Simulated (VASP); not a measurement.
# TiSb2 (I4/mcm) in VASP: notebook

The runs below take TiSb2 through single point, with PBEsol.

Program: VASP 6.6.1. These are calculated values, not measurements. Logs are shortened: lines on timing, memory, paths and dates and some standing lists are left out, and cuts for length are marked.

## 1. The cell of the first run

Symmetry: I4/mcm, No. 140, tetragonal system. Conventional cell: a = 6.577 Å, b = 6.577 Å, c = 5.641 Å, α = 90.00°, β = 90.00°, γ = 90.00°. Within 3.7 Å of Ti (site symmetry 422) lie 2 Ti at 2.82 Å and 8 Sb at 2.87 Å. Sb (site symmetry m2m) has 11 Sb at 2.85 to 3.53 Å and 4 Ti at 2.87 Å within 3.8 Å.

## 2. Single point, PBEsol (20.33 Å³/atom)

INCAR reads:

```
ALGO     = Normal         # electronic algorithm
EDIFF    = 1E-7           # SCF threshold, eV
ENCUT    = 520            # plane-wave cutoff, eV
GGA      = PS             # functional
ISIF     = 2              # what is computed and relaxed
ISMEAR   = 0              # smearing method
LASPH    = T              # aspherical terms in the spheres
LCHARG   = T              # write CHGCAR
LELF     = T              # ELF
LREAL    = F              # projectors in reciprocal space
LVHAR    = T            
LWAVE    = F              # write WAVECAR
NBANDS   = 31             # bands
NELM     = 100            # most SCF steps
PREC     = Accurate       # precision mode
SIGMA    = 0.1            # smearing width, eV
```

KPOINTS reads:

```
k-points
0
Gamma
  8 8 8
```

POSCAR reads:

```
TiSb2
1.0
   -3.2885227577      3.2885227577      2.8204030117
    3.2885227577     -3.2885227577      2.8204030117
    3.2885227577      3.2885227577     -2.8204030117
Ti Sb
2 4
Direct
    0.2500000000      0.2500000000      0.0000000000
    0.7500000000      0.7500000000      0.0000000000
    0.6530774862      0.1530774862      0.8061549725
    0.1530774862      0.3469225138      0.5000000000
    0.3469225138      0.8469225138      0.1938450275
    0.8469225138      0.6530774862      0.5000000000
```

Potentials or basis: VASP PAW PBE potentials, release 64 (Ti_sv, Sb).

Command:

```bash
cat potpaw_PBE.64/Ti_sv/POTCAR potpaw_PBE.64/Sb/POTCAR > POTCAR
mpirun -np 1 vasp_std > vasp.out
```

OUTCAR:

```text
EDIFF = 1E-7
   ENCUT = 520
   GGA = PS
   ISIF = 2
   ISMEAR = 0
   LASPH = T
   LREAL = F
   NELM = 100
   PREC = Accurate

 ion  position               nearest neighbor table
   1  0.250  0.250  0.000-   2 2.82   2 2.82   5 2.87   3 2.87   3 2.87   5 2.87   4 2.87   6 2.87
                             4 2.87   6 2.87
   2  0.750  0.750  0.000-   1 2.82   1 2.82   5 2.87   3 2.87   3 2.87   5 2.87   6 2.87   4 2.87
                             4 2.87   6 2.87
   3  0.653  0.153  0.806-   5 2.85   2 2.87   1 2.87   2 2.87   1 2.87   5 3.35   5 3.35   4 3.47
                             6 3.47   6 3.47   4 3.47   4 3.53   6 3.53   6 3.53   4 3.53
   4  0.153  0.347  0.500-   6 2.85   1 2.87   2 2.87   1 2.87   2 2.87   6 3.35   6 3.35   3 3.47
                             5 3.47   3 3.47   5 3.47   3 3.53   5 3.53   5 3.53   3 3.53
   5  0.347  0.847  0.194-   3 2.85   1 2.87   2 2.87   1 2.87   2 2.87   3 3.35   3 3.35   6 3.47
                             4 3.47   6 3.47   4 3.47   6 3.53   4 3.53   6 3.53   4 3.53
   6  0.847  0.653  0.500-   4 2.85   2 2.87   1 2.87   2 2.87   1 2.87   4 3.35   4 3.35   3 3.47
                             5 3.47   3 3.47   5 3.47   3 3.53   5 3.53   3 3.53   5 3.53

  LATTYP: Found a body centered tetragonal cell.
 ALAT       =     6.5770455154
 C/A-ratio  =     0.8576504466

  Lattice vectors:

 A1 = (  -3.2885227577,   3.2885227577,   2.8204030117)
 A2 = (   3.2885227577,  -3.2885227577,   2.8204030117)
 A3 = (   3.2885227577,   3.2885227577,  -2.8204030117)

Analysis of symmetry for initial positions (statically):
=====================================================================
 Subroutine PRICEL returns:
 Original cell was already a primitive cell.

 Routine SETGRP: Setting up the symmetry group for a
 body centered tetragonal supercell.

 Subroutine GETGRP returns: Found 16 space group operations
 (whereof  8 operations were pure point group operations)
 out of a pool of 16 trial point group operations.

The static configuration has the point symmetry C_4h.
 The point group associated with its full space group is D_4h.

Analysis of symmetry for dynamics (positions and initial velocities):
=====================================================================
 Subroutine PRICEL returns:
 Original cell was already a primitive cell.

 Routine SETGRP: Setting up the symmetry group for a
 body centered tetragonal supercell.

 Subroutine GETGRP returns: Found 16 space group operations
 (whereof  8 operations were pure point group operations)
 out of a pool of 16 trial point group operations.

The dynamic configuration has the point symmetry C_4h.
 The point group associated with its full space group is D_4h.

 Subroutine INISYM returns: Found 16 space group operations
 (whereof  8 operations are pure point group operations),
 and found     1 'primitive' translations

----------------------------------------------------------------------------------------

                                     Primitive cell

  volume of cell :     122.0037

  direct lattice vectors                    reciprocal lattice vectors
    -3.288522758  3.288522758  2.820403012     0.000000000  0.152043953  0.177279629
     3.288522758 -3.288522758  2.820403012     0.152043953  0.000000000  0.177279629
     3.288522758  3.288522758 -2.820403012     0.152043953  0.152043953  0.000000000

  length of vectors
     5.439065821  5.439065821  5.439065821     0.233549632  0.233549632  0.215022621

  position of ions in fractional coordinates (direct lattice)
     0.250000000  0.250000000  0.000000000
     0.750000000  0.750000000  0.000000000
     0.653077486  0.153077486  0.806154973
     0.153077486  0.346922514  0.500000000
     0.346922514  0.846922514  0.193845027
     0.846922514  0.653077486  0.500000000

  ion indices of the primitive-cell ions
   primitive index   ion index
                 1           1
                 2           2
                 3           3
                 4           4
                 5           5
                 6           6

----------------------------------------------------------------------------------------

 KPOINTS: k-points

Automatic generation of k-mesh.
 Grid dimensions read from file:
 generate k-points for:    8    8    8

 Generating k-lattice:

  Cartesian coordinates                     Fractional coordinates (reciprocal lattice)
     0.000000000  0.019005494  0.022159954     0.125000000  0.000000000 -0.000000000
     0.019005494  0.000000000  0.022159954     0.000000000  0.125000000 -0.000000000
     0.019005494  0.019005494  0.000000000     0.000000000  0.000000000  0.125000000

  Length of vectors
     0.029193704  0.029193704  0.026877828

  Shift w.r.t. Gamma in fractional coordinates (k-lattice)
     0.000000000  0.000000000  0.000000000

 Subroutine IBZKPT returns following result:
 ===========================================

 Found     59 irreducible k-points:

 Following reciprocal coordinates:
            Coordinates               Weight
  0.000000  0.000000  0.000000      1.000000
  0.125000  0.000000 -0.000000      8.000000
  0.250000  0.000000 -0.000000      8.000000
  0.375000  0.000000  0.000000      8.000000
  0.500000  0.000000 -0.000000      4.000000
  0.125000  0.125000 -0.000000      8.000000
[... 16 lines left out ...]
  0.250000  0.125000  0.125000     16.000000
  0.375000  0.125000  0.125000      8.000000
 [... further k-points ...]
   k-points           NKPTS =     59   k-points in BZ     NKDIM =     59   number of bands    NBANDS=     31
   number of dos      NEDOS =    301   number of ions     NIONS =      6
   total plane-waves  NPLWV =  64000
   dimension x,y,z NGX =    40 NGY =   40 NGZ =   40
   dimension x,y,z NGXF=    80 NGYF=   80 NGZF=   80
   ions per type =               2   4
   NGX,Y,Z   is equivalent  to a cutoff of  12.23, 12.23, 12.23 a.u.
   NGXF,Y,Z  is equivalent  to a cutoff of  24.45, 24.45, 24.45 a.u.
 SYSTEM =  unknown system
   PREC   = accura    normal or accurate (medium, high low for compatibility)
   ISTART =      0    job   : 0-new  1-cont  2-samecut
   ICHARG =      2    charge: 1-file 2-atom 10-const
   ISPIN  =      1    spin polarized calculation?
   LNONCOLLINEAR =      F non collinear calculations
   LSORBIT =      F    spin-orbit coupling
   LASPH  =      T    aspherical Exc in radial PAW
   ENCUT  =  520.0 eV  38.22 Ry    6.18 a.u.  10.11 10.11 10.11*2*pi/ulx,y,z
   NELM   =    100;   NELMIN=  2; NELMDL= -5     # of ELM steps
   EDIFF  = 0.1E-06   stopping-criterion for ELM
   LREAL  =      F    real-space projection
   EDIFFG = 0.1E-05   stopping-criterion for IOM
   NSW    =      0    number of steps for IOM
   IBRION =     -1    ionic relax: 0-MD 1-quasi-New 2-CG
   NFREE  =      0    steps in history (QN), initial steepest desc. (CG)
   ISIF   =      2    stress and relaxation
   ISYM   =      2    0-nonsym 1-usesym 2-fastsym
   POTIM  = 0.5000    time-step for ionic-motion
   TEBEG  =    0.0;   TEEND  =   0.0 temperature during run
   PSTRESS=    0.0 pullay stress
   NELECT =      44.0000    total number of electrons
   NUPDOWN=      -1.0000    fix difference up-down
   EMIN   =  10.00;   EMAX   =-10.00  energy-range for DOS
   EFERMI =   0.00;   METHOD = LEGACY
   ISMEAR =     0;   SIGMA  =   0.10  broadening in eV -4-tet -1-fermi 0-gaus
   EFERMI_NEDOS =   21; number of points for ismear=-14 and -15
   IALGO  =     38    algorithm
   IMIX   =      4    mixing-type and parameters
     AMIX     =   0.40;   BMIX     =  1.00
     AMIX_MAG =   1.60;   BMIX_MAG =  1.00
  volume/ion in A,a.u.               =      20.33       137.22
  Fermi-wavevector in a.u.,A,eV,Ry     =   1.165292  2.202083 18.475425  1.357905
  Thomas-Fermi vector in A             =   2.301820
   LORBIT       =      0    0 simple, 1 ext, 2 COOP (PROOUT), +10 PAW based schemes
   GGA     = PS    functional components
   LHFCALC =     F    Hartree Fock is set to
   AEXX    =    0.0000 exact exchange contribution
   IVDW    =     0    specifies the selected vdW correction
   LEPSILON=     F    determine dielectric tensor
   LRPA    =     F    only Hartree local field effects (RPA)
 non-spin polarized calculation
 Gauss-broadening in eV      SIGMA  =   0.10
  energy-cutoff  :      520.00
  volume of cell :      122.00
 maximum number of plane-waves:      3314
   NGX = 21   NGY = 21   NGZ = 21

 number of electron      43.9999999 magnetization

 Free energy of the ion-electron system (eV)
  ---------------------------------------------------
  ext. energy  EPLUGINS =         0.00000000
  ---------------------------------------------------
  free energy    TOTEN  =       -37.69979414 eV

  energy without entropy =      -37.69200083  energy(sigma->0) =      -37.69589748

 E-fermi :  10.3687     XC(G=0): -11.3326

 val. band max:       10.2191192200   @ k =  -0.2500  -0.2500   0.2500
 cond. band min:      10.3743849994   @ k =   0.2500   0.2500   0.2500
 fundamental gap:      0.1552657794
 Fermi energy:        10.3687317214

 k-point     1 :       0.0000    0.0000    0.0000
  band No.  band energies     occupation
      1     -46.2985      2.00000
      2     -46.2378      2.00000
      3     -22.8619      2.00000
      4     -22.7442      2.00000
      5     -22.7442      2.00000
      6     -22.6853      2.00000
[... 23 lines left out ...]
     30      12.9766      0.00000
     31      14.0362      0.00000

 k-point     2 :       0.1250    0.0000   -0.0000
  band No.  band energies     occupation
      1     -46.2962      2.00000
      2     -46.2401      2.00000
      3     -22.8439      2.00000
      4     -22.7420      2.00000
      5     -22.7420      2.00000
      6     -22.6877      2.00000
[... 23 lines left out ...]
     30      12.9377      0.00000
     31      13.7851      0.00000

 k-point     3 :       0.2500    0.0000   -0.0000
  band No.  band energies     occupation
      1     -46.2897      2.00000
      2     -46.2468      2.00000
      3     -22.7925      2.00000
      4     -22.7359      2.00000
      5     -22.7358      2.00000
      6     -22.6943      2.00000
[... 703 lines left out ...]
     30      12.9919      0.00000
     31      13.2391      0.00000

 k-point    24 :       0.3750    0.1250    0.1250
  band No.  band energies     occupation
      1     -46.2683      2.00000
      2     -46.2683      2.00000
      3     -22.7174      2.00000
      4     -22.7174      2.00000
      5     -22.7133      2.00000
      6     -22.7133      2.00000
[... 23 lines left out ...]
     30      12.7901      0.00000
     31      13.3926      0.00000

 [... further k-points ...]

------------------------ aborting loop because EDIFF is reached ----------------------------------------

  FORCE on cell =-STRESS in cart. coord.  units (eV):
  Direction    XX          YY          ZZ          XY          YZ          ZX
  --------------------------------------------------------------------------------------
  -------------------------------------------------------------------------------------
  Total        2.5817095      2.5817095      2.5105005      0.0000000      0.0000000      0.0000000
  in kB       33.9035433     33.9035433     32.9684120      0.0000000      0.0000000      0.0000000
  external PRESSURE =      33.5918329 kB  Pullay stress =       0.0000000 kB

 VOLUME and BASIS-vectors are now :
 -----------------------------------------------------------------------------
  energy-cutoff  :      520.00
  volume of cell :      122.00
      direct lattice vectors                 reciprocal lattice vectors
    -3.288522758  3.288522758  2.820403012     0.000000000  0.152043953  0.177279629
     3.288522758 -3.288522758  2.820403012     0.152043953  0.000000000  0.177279629
     3.288522758  3.288522758 -2.820403012     0.152043953  0.152043953  0.000000000

 POSITION                                       TOTAL-FORCE (eV/Angst)
 -----------------------------------------------------------------------------------
      0.00000      0.00000      1.41020        -0.000000     -0.000000     -0.000000
      0.00000      0.00000      4.23060        -0.000000     -0.000000     -0.000000
      1.00680      4.29532     -0.00000         0.020520      0.020520      0.000000
      2.28173      1.00680      0.00000        -0.020520      0.020520     -0.000000
      2.28173     -1.00680      2.82040        -0.020520     -0.020520     -0.000000
      1.00680      2.28173      2.82040         0.020520     -0.020520     -0.000000
 -----------------------------------------------------------------------------------
    total drift:                               -0.000000     -0.000000      0.000000

  FREE ENERGIE OF THE ION-ELECTRON SYSTEM (eV)
  ---------------------------------------------------
  free  energy   TOTEN  =       -37.6997941427 eV

  energy  without entropy=      -37.6920008258  energy(sigma->0) =      -37.69589748
```

Wall time 5.2 min (1 thread of AMD EPYC 9R45 (Zen 5), shared host); peak memory 0.31 GiB.

What came out:

| Property | Result |
| --- | --- |
| Free energy | -37.6998 eV |
| Pressure | 3.4 GPa |
| Largest force | 0.029 eV/Å |
| Band gap on the k mesh | zero (bands 22 and 23 overlap by 0.59 eV) |

Forces on the atoms (eV/Å):
```
Ti   0.000  0.000  0.000
Ti   0.000  0.000  0.000
Sb   0.021  0.021  0.000
Sb  -0.021  0.021  0.000
Sb  -0.021 -0.021  0.000
Sb   0.021 -0.021  0.000
```

Stress tensor (GPa, compression positive):
```
3.39 0.00 0.00
0.00 3.39 0.00
0.00 0.00 3.30
```

Levels at points of the mesh, in eV from the Fermi level:
| k point | band 20 | band 21 | band 22 | band 23 | band 24 | band 25 |
| --- | --- | --- | --- | --- | --- | --- |
| (0.00, 0.00, 0.00) | -2.48 | -1.82 | -0.99 | 0.37 | 0.82 | 1.53 |
| (0.50, 0.00, 0.00) | -1.31 | -0.61 | -0.61 | 0.50 | 0.50 | 1.01 |
| (0.50, 0.50, 0.00) | -1.99 | -0.82 | -0.73 | 0.36 | 0.69 | 1.16 |
| (0.50, 0.50, 0.50) | -0.64 | -0.58 | 0.60 | 0.60 | 0.66 | 0.78 |

Caveat: the cell stands under pressure; the PAW data sets were made with another functional, which shifts forces and pressure a little; spin-orbit coupling is left out, which moves the levels of the heavy elements.

## 3. Single point, PBEsol

This run uses another cell than the first one, of 20.96 Å³/atom.

INCAR reads:

```
PREC = Accurate
ENCUT = 520
EDIFF = 1E-6
ISMEAR = 0
SIGMA = 0.1
LREAL = F
LASPH = T
NELM = 100
ALGO = Normal
ISIF = 2
LWAVE = F
LCHARG = T
GGA = PS
LELF = T
LVHAR = T
NBANDS = 31
```

KPOINTS reads:

```
regular mesh
0
Gamma
  8 8 8
```

POSCAR reads:

```
TiSb2
1.0
   -3.3175195199      3.3175195199      2.8570258187
    3.3175195199     -3.3175195199      2.8570258187
    3.3175195199      3.3175195199     -2.8570258187
Ti Sb
2 4
Direct
    0.2500000000      0.2500000000      0.0000000000
    0.7500000000      0.7500000000      0.0000000000
    0.6530026767      0.1530026767      0.8060053535
    0.1530026767      0.3469973233      0.5000000000
    0.3469973233      0.8469973233      0.1939946465
    0.8469973233      0.6530026767      0.5000000000
```

Potentials or basis: VASP PAW PBE potentials, release 64 (Ti_sv, Sb).

Command:

```bash
cat potpaw_PBE.64/Ti_sv/POTCAR potpaw_PBE.64/Sb/POTCAR > POTCAR
mpirun -np 1 vasp_std > vasp.out
```

Wall time 5.4 min (1 thread of AMD EPYC 9R45 (Zen 5), shared host); peak memory 0.33 GiB.

The run converged. Its results:

```
Free energy            : -37.7399 eV
Pressure               : 0.1 GPa
Largest force          : 0.015 eV/Å
Band gap on the k mesh : zero (bands 22 and 23 overlap by 0.58 eV)
```

Forces in eV/Å, atoms in the order of the input:
```
Ti   0.000  0.000  0.000
Ti   0.000  0.000  0.000
Sb   0.011  0.011  0.000
Sb  -0.011  0.011  0.000
Sb  -0.011 -0.011  0.000
Sb   0.011 -0.011  0.000
```

Stress tensor (GPa, compression positive):
```
0.15 0.00 0.00
0.00 0.15 0.00
0.00 0.00 0.03
```

Levels at points of the mesh, in eV from the Fermi level:
| k point | band 18 | band 19 | band 20 | band 21 | band 22 | band 23 | band 24 | band 25 | band 26 | band 27 |
| --- | --- | --- | --- | --- | --- | --- | --- | --- | --- | --- |
| (0.00, 0.00, 0.00) | -3.12 | -3.12 | -2.48 | -1.73 | -0.93 | 0.36 | 0.80 | 1.45 | 1.45 | 1.84 |
| (0.50, 0.00, 0.00) | -2.00 | -1.27 | -1.27 | -0.60 | -0.60 | 0.49 | 0.49 | 0.98 | 0.98 | 1.87 |
| (0.50, 0.50, 0.00) | -2.72 | -2.50 | -1.95 | -0.77 | -0.68 | 0.31 | 0.68 | 1.09 | 1.86 | 2.02 |
| (0.50, 0.50, 0.50) | -2.10 | -0.67 | -0.59 | -0.54 | 0.58 | 0.58 | 0.64 | 0.77 | 1.98 | 1.98 |

Caveat: the PAW data sets were made with another functional, which shifts forces and pressure a little; spin-orbit coupling is left out, which moves the levels of the heavy elements.

## 4. Single point, PBEsol (21.59 Å³/atom)

This run uses another cell than the first one, of 21.59 Å³/atom.

INCAR reads:

```
PREC = Accurate
ENCUT = 520
EDIFF = 1E-6
ISMEAR = 0
SIGMA = 0.1
LREAL = False
LASPH = True
NELM = 60
ALGO = Normal
ISIF = 2
LWAVE = False
LCHARG = False
GGA = PS
NBANDS = 31
```

KPOINTS reads:

```
Automatic mesh
0
Gamma
  8 8 8
```

POSCAR reads:

```
TiSb2
1.0
   -3.3456371291      3.3456371291      2.8934813878
    3.3456371291     -3.3456371291      2.8934813878
    3.3456371291      3.3456371291     -2.8934813878
Ti Sb
2 4
Direct
    0.2500000000      0.2500000000      0.0000000000
    0.7500000000      0.7500000000      0.0000000000
    0.6528671728      0.1528671728      0.8057343456
    0.1528671728      0.3471328272      0.5000000000
    0.3471328272      0.8471328272      0.1942656544
    0.8471328272      0.6528671728      0.5000000000
```

Command:

```bash
cat potpaw_PBE.64/Ti_sv/POTCAR potpaw_PBE.64/Sb/POTCAR > POTCAR
mpirun -np 1 vasp_std > vasp.out
```

Wall time 4.3 min (1 thread of AMD EPYC 9R45 (Zen 5), shared host); peak memory 0.34 GiB.

Results (log left out):

* Free energy: -37.7095 eV
* Pressure: -2.6 GPa
* Largest force: 0.009 eV/Å
* Band gap on the k mesh: zero (bands 22 and 23 overlap by 0.56 eV)

Forces in eV/Å, atoms in the order of the input:
```
Ti   0.000  0.000  0.000
Ti   0.000  0.000  0.000
Sb   0.007  0.007  0.000
Sb  -0.007  0.007  0.000
Sb  -0.007 -0.007  0.000
Sb   0.007 -0.007  0.000
```

Stress tensor (GPa, compression positive):
```
-2.59  0.00  0.00
 0.00 -2.59  0.00
 0.00  0.00 -2.73
```

Levels at points of the mesh, in eV from the Fermi level:
| k point | band 18 | band 19 | band 20 | band 21 | band 22 | band 23 | band 24 | band 25 | band 26 | band 27 |
| --- | --- | --- | --- | --- | --- | --- | --- | --- | --- | --- |
| (0.00, 0.00, 0.00) | -3.01 | -3.01 | -2.47 | -1.64 | -0.88 | 0.35 | 0.78 | 1.38 | 1.38 | 1.76 |
| (0.50, 0.00, 0.00) | -1.97 | -1.24 | -1.24 | -0.58 | -0.58 | 0.47 | 0.47 | 0.95 | 0.95 | 1.79 |
| (0.50, 0.50, 0.00) | -2.63 | -2.43 | -1.93 | -0.72 | -0.64 | 0.26 | 0.67 | 1.03 | 1.78 | 1.93 |
| (0.50, 0.50, 0.50) | -2.02 | -0.70 | -0.54 | -0.50 | 0.57 | 0.57 | 0.63 | 0.75 | 1.92 | 1.92 |

Caveat: the PAW data sets were made with another functional, which shifts forces and pressure a little; spin-orbit coupling is left out, which moves the levels of the heavy elements.

## 5. Overview

| cell | gap on the mesh (eV) | pressure (GPa) | largest force (eV/Å) |
| --- | --- | --- | --- |
| a = 5.439 Å, angles 105.6, 105.6, 117.5°, 6 atoms | none | 3.4 | 0.03 |
| a = 5.493 Å, angles 105.7, 105.7, 117.3°, 6 atoms | none | 0.1 | 0.01 |
| a = 5.546 Å, angles 105.8, 105.8, 117.1°, 6 atoms | none | -2.6 | 0.01 |

Alike in all rows: task single point; level PBEsol; potentials or basis VASP PAW PBE potentials, release 64 (Ti_sv, Sb); no spin polarisation; k mesh 8 × 8 × 8; cutoff (eV) 520; smearing gaussian 0.1 eV.

Caveats: the PAW data sets were made with another functional, which shifts forces and pressure a little; spin-orbit coupling is left out, which moves the levels of the heavy elements; the cell stands under pressure (at least some runs).

Total energies depend on the potentials used, so only differences within one code and one set of settings carry meaning.
